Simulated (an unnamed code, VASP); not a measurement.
# Sn8Te7Se (SnTe0.9Se0.1, rock salt): VASP beside the unnamed code

Aim: how closely do two programs agree when they are given the same cell, functional and k mesh? The cell is invented: As first built, before any earlier steps moved the atoms or strained the cell (in the runner's words): 1x2x2 conventional cells of the SnTe type (32 atoms: 2 Se, 16 Sn, 14 Te); Te/Se share their sites, the best of 600 random draws by like-pair counts in two shells; start lattice by linear mixing of the end members' cells; atoms moved at random by 0.02 A. It may not be a known or stable phase. Of the first pair: The structure shown is the start of the unnamed-code relaxation below; VASP solves that cell, so the two are compared at the walk's first step.

Program: the unnamed code. Level of theory: plane waves, with VASP 6.6.1 beside it; LDA. Results are calculated unless marked as measured.

### Step 1. The structure

The cell holds 32 atoms: 2 Se, 16 Sn and 14 Te. Cell: a = 6.274 Å, b = 12.547 Å, c = 12.547 Å, α = 90.0°, β = 90.0°, γ = 90.0°. It derives from SnTe (SnTe type, space group 225), repeated 1×2×2. As first built, before any earlier steps moved the atoms or strained the cell (in the runner's words): 1x2x2 conventional cells of the SnTe type (32 atoms: 2 Se, 16 Sn, 14 Te); Te/Se share their sites, the best of 600 random draws by like-pair counts in two shells; start lattice by linear mixing of the end members' cells; atoms moved at random by 0.02 A.

### Step 2. The unnamed code: relaxation, LDA

The unnamed code runs on its default PAW (the set named soft_2) files.

The two programs are compared at the cell with which this relaxation starts, whose forces are those of its first step.

The input, input.yaml:

```yaml
crystal:
  lattice:
    - [6.27353, 0.0, 0.0]
    - [0.0, 12.54706, 0.0]
    - [0.0, 0.0, 12.54706]
  atoms:
    - { symbol: Se, position: [0.49151, 0.00096, 0.4996] }
    - { symbol: Se, position: [0.99521, 0.75111, 0.49992] }
    - { symbol: Sn, position: [0.00941, 0.99646, 0.99872] }
    - { symbol: Sn, position: [0.00016, 0.24939, 0.25104] }
    - { symbol: Sn, position: [0.50284, 0.00077, 0.25011] }
    - { symbol: Sn, position: [0.49779, 0.25029, 0.00143] }
    - { symbol: Sn, position: [0.00039, 0.99666, 0.50269] }
    - { symbol: Sn, position: [0.99843, 0.25141, 0.74921] }
    - { symbol: Sn, position: [0.50346, 0.99948, 0.75238] }
    - { symbol: Sn, position: [0.50418, 0.24898, 0.49535] }
    - { symbol: Sn, position: [0.00112, 0.49843, 0.00157] }
    - { symbol: Sn, position: [0.00122, 0.74941, 0.2485] }
    - { symbol: Sn, position: [0.4973, 0.50235, 0.25154] }
    - { symbol: Sn, position: [0.49933, 0.75052, 0.00147] }
    - { symbol: Sn, position: [0.99943, 0.49713, 0.50266] }
    - { symbol: Sn, position: [0.99899, 0.74903, 0.75005] }
    - { symbol: Sn, position: [0.49697, 0.49828, 0.75037] }
    - { symbol: Sn, position: [0.49776, 0.7507, 0.50066] }
    - { symbol: Te, position: [0.50634, 0.99959, 0.00016] }
    - { symbol: Te, position: [0.49831, 0.25192, 0.2508] }
    - { symbol: Te, position: [0.00127, 0.00304, 0.25049] }
    - { symbol: Te, position: [0.00092, 0.24794, 0.99724] }
    - { symbol: Te, position: [0.49842, 0.25019, 0.74829] }
    - { symbol: Te, position: [0.99701, 0.00124, 0.74913] }
    - { symbol: Te, position: [0.9982, 0.24949, 0.49829] }
    - { symbol: Te, position: [0.50282, 0.50232, 0.00169] }
    - { symbol: Te, position: [0.50498, 0.74689, 0.25148] }
    - { symbol: Te, position: [0.99965, 0.50224, 0.24901] }
    - { symbol: Te, position: [0.00269, 0.75289, 0.00104] }
    - { symbol: Te, position: [0.50055, 0.49981, 0.50092] }
    - { symbol: Te, position: [0.49956, 0.74823, 0.75108] }
    - { symbol: Te, position: [0.0055, 0.50073, 0.75182] }
kpoints:
  mp_grid: { grid: [4, 2, 2], shift: [0.5, 0.5, 0.5] }
hamiltonian:
  xc: lda
scf:
  occupations: { method: methfessel_paxton, width: 0.15 }
output:
  forces: true
  stress: true
relax:
  f_tol: 0.02
  max_steps: 45
  cell: { stress_tol: 0.1 }
```

Started as:

```bash
$ dft run input.yaml --threads 8 --pin off --max-ram 15360MiB --backend cpu --events-out ev --progress --plain --runs-dir out
```

Numbers of over 12 decimals in the logs are rounded to 6 here.

What it wrote:

```text
The last accepted step is kept in <dir> (removed where the run ends without a failure and the disk answers)
Engine: dft, aarch64-unknown-linux-gnu
Pseudopotentials: kind: paw
Pseudopotential: Se, paw, valence charge 16, recommended cutoff 420 eV (normal), Se.paw
Pseudopotential: Sn, paw, valence charge 14, recommended cutoff 420 eV (normal), Sn.paw
Pseudopotential: Te, paw, valence charge 16, recommended cutoff 420 eV (normal), Te.paw
Functional definition: SPW92
  exchange = slater_x
  correlation = pw_c
Crystal: 32 atoms, lattice volume = 987.634 Å³
Basis set: ecut = 420 eV, 19269 PW (Γ)
Bands: 288, of which v1, the nominal top of the filled ones, is band 240 counted from 1 (239 counted from 0)
Symmetry: 1 space group operations
Space group: P1 (ITA 1), of the structure as read, at distance tolerance 1.0e-4 Å
k-points: 8 of 16 (time reversal used)
Non-local potential: Se, projectors of the file, l = 0: 2, l = 1: 2, l = 2: 3, l = 3: 1
Non-local potential: Sn, projectors of the file, l = 0: 2, l = 1: 2, l = 2: 2, l = 3: 2
Non-local potential: Te, projectors of the file, l = 0: 2, l = 1: 2, l = 2: 2, l = 3: 2
PAW form: soft (Blöchl's): semilocal exchange-correlation on the pseudo side does not see the compensation charge
PAW frozen core: Se, regenerated for the run's functional, and the local potential with it (the file was generated under x = pbe(κ = 0.804, μ = 0.219515), c = pbe(β = 0.066725))
PAW frozen core: Sn, regenerated for the run's functional, and the local potential with it (the file was generated under x = pbe(κ = 0.804, μ = 0.219515), c = pbe(β = 0.066725))
PAW frozen core: Te, regenerated for the run's functional, and the local potential with it (the file was generated under x = pbe(κ = 0.804, μ = 0.219515), c = pbe(β = 0.066725))
PAW one-centre angular grid: Se, 590 points (default); XC on 64 Gauss nodes
PAW one-centre angular grid: Sn, 590 points (default); XC on 64 Gauss nodes
PAW one-centre angular grid: Te, 590 points (default); XC on 64 Gauss nodes
Initial density: superposition of atomic densities (neutral atoms: chi_scale 0, normalization atom), corrected by the library's trained network
Initial wavefunctions: pseudopotential atomic-orbital guess
Functional: x = slater, c = lda
SCF iter   1: F=—  HF=-200428.618880 eV  |F-HF|=—  |Δ(HF+E_count)|=         —  Δρ=5.38e-3  dr2=1.44e-1  ethr=1.77e-3  ⟨swp⟩=6.9  Hψ=9195  notcnv=0
preconditioner: auto → Resta (q_TF=auto, 2.419 Å⁻¹)  ε∞=4.5  [insulator: Δε(μ)=0.720 eV  Ē_g=8.005 eV  σ=0.150 eV  W_gap=1.00  n_scr=232 (ndim 8)  ℏωp=14.9 eV  f_vac=0.010  D(μ)=-0.15/eV (n_scr^D=0)  ε∞_Penn≈4.5]
SCF iter   2: F=—  HF=-200428.540631 eV  |F-HF|=—  |Δ(HF+E_count)|=   7.82e-2  S|Δr|=    0.00e0  Δρ=2.73e-3  dr2=3.38e-2  ethr=3.01e-5  ⟨swp⟩=2.0  Hψ=3824  notcnv=0
SCF iter   3: F=—  HF=-200428.528853 eV  |F-HF|=—  |Δ(HF+E_count)|=   1.18e-2  S|Δr|=    0.00e0  Δρ=3.90e-4  dr2=4.09e-3  ethr=7.05e-6  ⟨swp⟩=2.0  Hψ=3320  notcnv=0
SCF iter   4: F=—  HF=-200428.527772 eV  |F-HF|=—  |Δ(HF+E_count)|=   1.08e-3  S|Δr|=    0.00e0  Δρ=1.83e-4  dr2=5.18e-4  ethr=8.52e-7  ⟨swp⟩=2.0  Hψ=3968  notcnv=0
SCF iter   5: F=—  HF=-200428.527617 eV  |F-HF|=—  |Δ(HF+E_count)|=   1.54e-4  S|Δr|=    0.00e0  Δρ=5.63e-5  dr2=2.22e-5  ethr=1.08e-7  ⟨swp⟩=2.0  Hψ=3960  notcnv=0
SCF iter   6: F=—  HF=-200428.527962 eV  |F-HF|=—  |Δ(HF+E_count)|=   3.45e-4  S|Δr|=    0.00e0  Δρ=1.11e-5  dr2=2.06e-6  ethr=4.63e-9  ⟨swp⟩=2.0  Hψ=3972  notcnv=0
SCF iter   7: F=—  HF=-200428.527962 eV  |F-HF|=—  |Δ(HF+E_count)|=   4.03e-7  S|Δr|=    0.00e0  Δρ=3.58e-6  dr2=3.04e-7  ethr=4.29e-10  ⟨swp⟩=2.0  Hψ=3968  notcnv=0
SCF iter   8: F=-200428.527962 eV  HF=-200428.527962 eV  |F-HF|=3.77e-8  |Δ(HF+E_count)|=   1.37e-8  S|Δr|=    0.00e0  Δρ=1.33e-6  dr2=5.74e-8  ethr=2.08e-11  ⟨swp⟩=4.6  Hψ=7443  notcnv=0
WARN: on these k-points the computed levels leave a gap of 0.7110 eV at the electron count, 4.7 widths of the methfessel_paxton smearing (0.1500 eV); against the step filling of these same bands (every level under the gap full, every level over it empty) smearing changes F+E_penalty+E_count by +0.169 meV and its σ→0 estimate by -0.381 meV; at least one of the two is larger in size than the energy tolerance (0.100 meV [...]
SCF 1 converged in 8 iterations: F = -200428.527962 eV  dr2 = 5.74e-8
[...]
iter 1 solved again at ethr=2.67e-7 eV; its pass at ethr=3.10e-3 eV (dr2=1.28e-3 eV) is discarded
SCF iter   1: F=—  HF=-200428.896895 eV  |F-HF|=—  |Δ(HF+E_count)|=         —  Δρ=2.77e-5  dr2=1.13e-6  ethr=2.67e-7  ⟨swp⟩=3.4  Hψ=15179  notcnv=0
eigensolver tolerance schedule: the retry pair's looser diagonalisation over-reported the residual by 1137.28 of it (diagonalisation noise at 0.11 of the residual, at the tolerance the schedule requests for it); recorded, not acted on — ethr = c·dr2/N_el stays at c = 1.0e-1
SCF iter   2: F=—  HF=-200428.897405 eV  |F-HF|=—  |Δ(HF+E_count)|=   5.10e-4  S|Δr|=    0.00e0  Δρ=1.37e-5  dr2=3.01e-7  ethr=2.34e-10  ⟨swp⟩=3.4  Hψ=4510  notcnv=0
SCF iter   3: F=—  HF=-200428.897405 eV  |F-HF|=—  |Δ(HF+E_count)|=   6.71e-8  S|Δr|=    0.00e0  Δρ=3.09e-6  dr2=3.05e-8  ethr=6.28e-11  ⟨swp⟩=2.0  Hψ=3882  notcnv=0
[...]
SCF converged after 5 iterations
Stability not checked: this state was not tested for a lower state beside it, because cold or Methfessel-Paxton smearing, or corrected tetrahedra, fill the levels in a way that the test cannot read (fill_not_monotonic; see scf.lower_state_search)
Free energy (F): -200428.897405 eV
Harris-Foulkes:  -200428.897405 eV  (|F-HF|=5.82e-11)
Internal energy: -200428.901406 eV  (E = F + TS)
E sigma→0 (E₀):  -200428.898405 eV
Entropy (-TS):   0.004001 eV (0.125 meV/atom)
Fermi energy:    9.755988 eV
Step filling:    the computed levels leave a gap of 0.6576 eV = 4.4 smearing widths at the electron count; against every level under it full and every level over it empty, smearing changes F+E_penalty+E_count by +0.353 meV and its σ→0 estimate by -0.647 meV
--- Per-component energies (eV) ---
  E_band       = -5874.473450
  E_kinetic    = 5781.411797
  E_local      = -36559.310668  (includes V_loc(G=0)·N_el)
  E_nonlocal   = -5898.217424
  E_hartree    = 22297.885692
  E_xc         = -8026.129093
  E_vxc        = -3264.413861  (∫ρ·V_xc dr)
  E_paw        = -130662.536514  (= ΣΔE_a)
  E_vpaw       = -10529.712701  (= ΣTr[D̂ρ^β])
  E_aug_tail   = -0.003880  (compensation charges beyond the density's cutoff)
  E_ewald      = -47382.735669
  E_core_change = 20.734353  (= ΣΔE_core)
  E_smearing   = 0.004001  (= −TS)
  E_closure    = -0.000000  (closes the sum)
  Σ components = -200428.897405   (vs F -200428.897405, Δ=0.00e0)
--- Forces (eV/Å), atoms counted from 1 ---
  atom   1  Se    -0.00135285    -0.00165836     0.00336580
  atom   2  Se    -0.00136957     0.00034833     0.00264253
  atom   3  Sn     0.00029846     0.00023668    -0.00031517
  atom   4  Sn     0.00003818     0.00036773    -0.00012417
  atom   5  Sn    -0.00017056    -0.00028220    -0.00034150
  atom   6  Sn     0.00031643     0.00003672    -0.00074611
  atom   7  Sn     0.00073413     0.00172013     0.00001723
  atom   8  Sn     0.00018923    -0.00032878    -0.00036806
  atom   9  Sn     0.00036442    -0.00009408     0.00072014
  atom  10  Sn     0.00073817    -0.00063836     0.00013963
  atom  11  Sn     0.00009013    -0.00001499    -0.00094623
  atom  12  Sn    -0.00013250     0.00045438    -0.00029387
  atom  13  Sn     0.00003266    -0.00014015    -0.00003313
  atom  14  Sn     0.00004956     0.00034027    -0.00064330
  atom  15  Sn     0.00016708     0.00233900     0.00012750
  atom  16  Sn     0.00015143     0.00080944     0.00052447
  atom  17  Sn     0.00031042     0.00048289    -0.00042276
  atom  18  Sn     0.00042439    -0.00015073    -0.00002280
  atom  19  Te    -0.00033546    -0.00050724    -0.00342480
  atom  20  Te     0.00004967     0.00019620     0.00051926
  atom  21  Te    -0.00020660    -0.00013912     0.00103681
  atom  22  Te    -0.00021444    -0.00034379     0.00069093
  atom  23  Te    -0.00001518     0.00021183     0.00006437
  atom  24  Te     0.00009245     0.00058201    -0.00062364
  atom  25  Te     0.00039163     0.00032566    -0.00003060
  atom  26  Te    -0.00020250     0.00001435     0.00076316
  atom  27  Te    -0.00011266    -0.00069430     0.00072983
  atom  28  Te    -0.00012706    -0.00065133     0.00020950
  atom  29  Te    -0.00038443     0.00009708    -0.00263101
  atom  30  Te    -0.00001376    -0.00125957    -0.00014042
  atom  31  Te     0.00012768    -0.00103392    -0.00050196
  atom  32  Te     0.00007114    -0.00062650     0.00006095
  max |Σ_I F_I| component: 2.58e-6 eV/Å
--- Stress (GPa, compression-positive) ---
       -0.003767       0.000697       0.001655
        0.000697       0.000126       0.000164
        0.001655       0.000164      -0.004356
  P = ⅓ Tr σ = -0.0027 GPa (-0.027 kbar)
--- Relaxed structure (8 steps of the walk, 8 accepted, 1 SCFs on fresh bases) ---
  F+E_penalty+E_count = -200428.89740523 eV   max|allowed force component| = 3.425e-3 eV/Å   (the final SCF, on the basis selected at the relaxed cell)
  cell:  # Å, volume = 961.0436 Å³
    - [6.231135, -0.00479164, 0.017263]
    - [-0.00958328, 12.413321, -0.00539752]
    - [0.034527, -0.00539752, 12.424862]
  atoms:
    - { symbol: Se, position: [0.484008, 0.000787594, 0.496306] }
    - { symbol: Se, position: [0.985221, 0.750684, 0.496418] }
    - { symbol: Sn, position: [0.00603679, 0.999323, 1.001764] }
    - { symbol: Sn, position: [0.00304018, 0.250071, 0.252303] }
    - { symbol: Sn, position: [0.502197, -0.000101577, 0.263259] }
    - { symbol: Sn, position: [0.504009, 0.248846, 0.00141093] }
    - { symbol: Sn, position: [0.030454, 0.992919, 0.501410] }
    - { symbol: Sn, position: [1.004405, 0.249986, 0.751862] }
    - { symbol: Sn, position: [0.506035, 0.999577, 0.749505] }
    - { symbol: Sn, position: [0.505409, 0.240023, 0.501373] }
    - { symbol: Sn, position: [0.00430645, 0.500286, 0.00156054] }
    - { symbol: Sn, position: [0.00260254, 0.749474, 0.263430] }
    - { symbol: Sn, position: [0.503389, 0.499289, 0.252335] }
    - { symbol: Sn, position: [0.506300, 0.749767, 0.00189085] }
    - { symbol: Sn, position: [1.006766, 0.506881, 0.501542] }
    - { symbol: Sn, position: [1.006334, 0.749411, 0.749504] }
    - { symbol: Sn, position: [0.504656, 0.499039, 0.751889] }
    - { symbol: Sn, position: [0.531489, 0.754423, 0.501538] }
    - { symbol: Te, position: [0.494318, 1.000410, -0.00281843] }
    - { symbol: Te, position: [0.492723, 0.250505, 0.247705] }
    - { symbol: Te, position: [-0.008206, 0.000470564, 0.248270] }
    - { symbol: Te, position: [-0.00631548, 0.250626, 0.997832] }
    - { symbol: Te, position: [0.494093, 0.250322, 0.747605] }
    - { symbol: Te, position: [0.995878, 0.000442495, 0.747740] }
    - { symbol: Te, position: [0.993667, 0.250175, 0.497983] }
    - { symbol: Te, position: [0.493882, 0.500361, -0.0021136] }
    - { symbol: Te, position: [0.492112, 0.750725, 0.248419] }
    - { symbol: Te, position: [0.993034, 0.500702, 0.247820] }
    - { symbol: Te, position: [-0.00547955, 0.750523, -0.00277691] }
    - { symbol: Te, position: [0.494776, 0.501114, 0.498047] }
    - { symbol: Te, position: [0.496185, 0.750342, 0.747913] }
    - { symbol: Te, position: [-0.00560284, 0.500476, 0.747785] }
```

It took 7.1 min on 8 threads of Arm Neoverse V2, shared host; peak memory 9 GiB.

(Continued in part 2 of 2.)

[Lines on the potential files, build, host, timing and source positions are cut from VASP's logs without a mark.]

[Logs are printed without paths, hosts, clocks, repeated set-up lines and the standing remarks that a program may print on its own settings, such as how far it seeks lower states.]

[Hosts, paths, dates, database ids (printed as entryN), source tags and the programs' standing remarks are cut or masked in the printed files.]

[VASP runs that did not converge can be left out without a line of their own.]
